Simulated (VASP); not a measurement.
Here is a VASP 6.6.1 calculation.

INCAR

```
  PREC = Accurate
  ENCUT = 520
  EDIFF = 1E-8
  ISMEAR = -1
  SIGMA = 0.05
  LREAL = F
  LASPH = T
  NELM = 100
  ALGO = Fast
  ISIF = 2
  LWAVE = F
  LCHARG = F
  GGA = PE
  LEFG = T
  NBANDS = 36
```

The input KPOINTS:

```
regular mesh
0
Gamma
  8 8 9
```

The input POSCAR:

```
InBi
1.0
    5.0695149531      0.0000000000      0.0000000000
    0.0000000000      5.0695149531      0.0000000000
    0.0000000000      0.0000000000      4.9247299323
In Bi
2 2
Direct
    0.0000000000      0.0000000000      0.0000000000
    0.5000000000      0.5000000000      0.0000000000
    0.0000000000      0.5000000000      0.3855000000
    0.5000000000      0.0000000000      0.6145000000
```

Potentials or basis: VASP PAW PBE potentials, release 64 (In_d, Bi_d).

Launch:

```console
$ cat potpaw_PBE.64/In_d/POTCAR potpaw_PBE.64/Bi_d/POTCAR > POTCAR
$ mpirun -np 1 vasp_std > vasp.out
```

Q: Estimate the pressure.

A: -0.5 GPa.

Q: Estimate the largest force.

A: 0.124 eV/Å.

Electric field gradients, principal values (V/Å²):
| atom | Vxx | Vyy | Vzz |
| --- | --- | --- | --- |
| 1 In | 5.957 | 5.957 | -11.913 |
| 2 In | 5.957 | 5.957 | -11.913 |
| 3 Bi | 68.381 | 68.381 | -136.762 |
| 4 Bi | 68.381 | 68.381 | -136.762 |

Time and hardware: the VASP run behind this (4 atoms in its input) took 5.1 min on one MPI rank of Intel Xeon 6975P-C (Granite Rapids). The host was shared, so the time is rough.
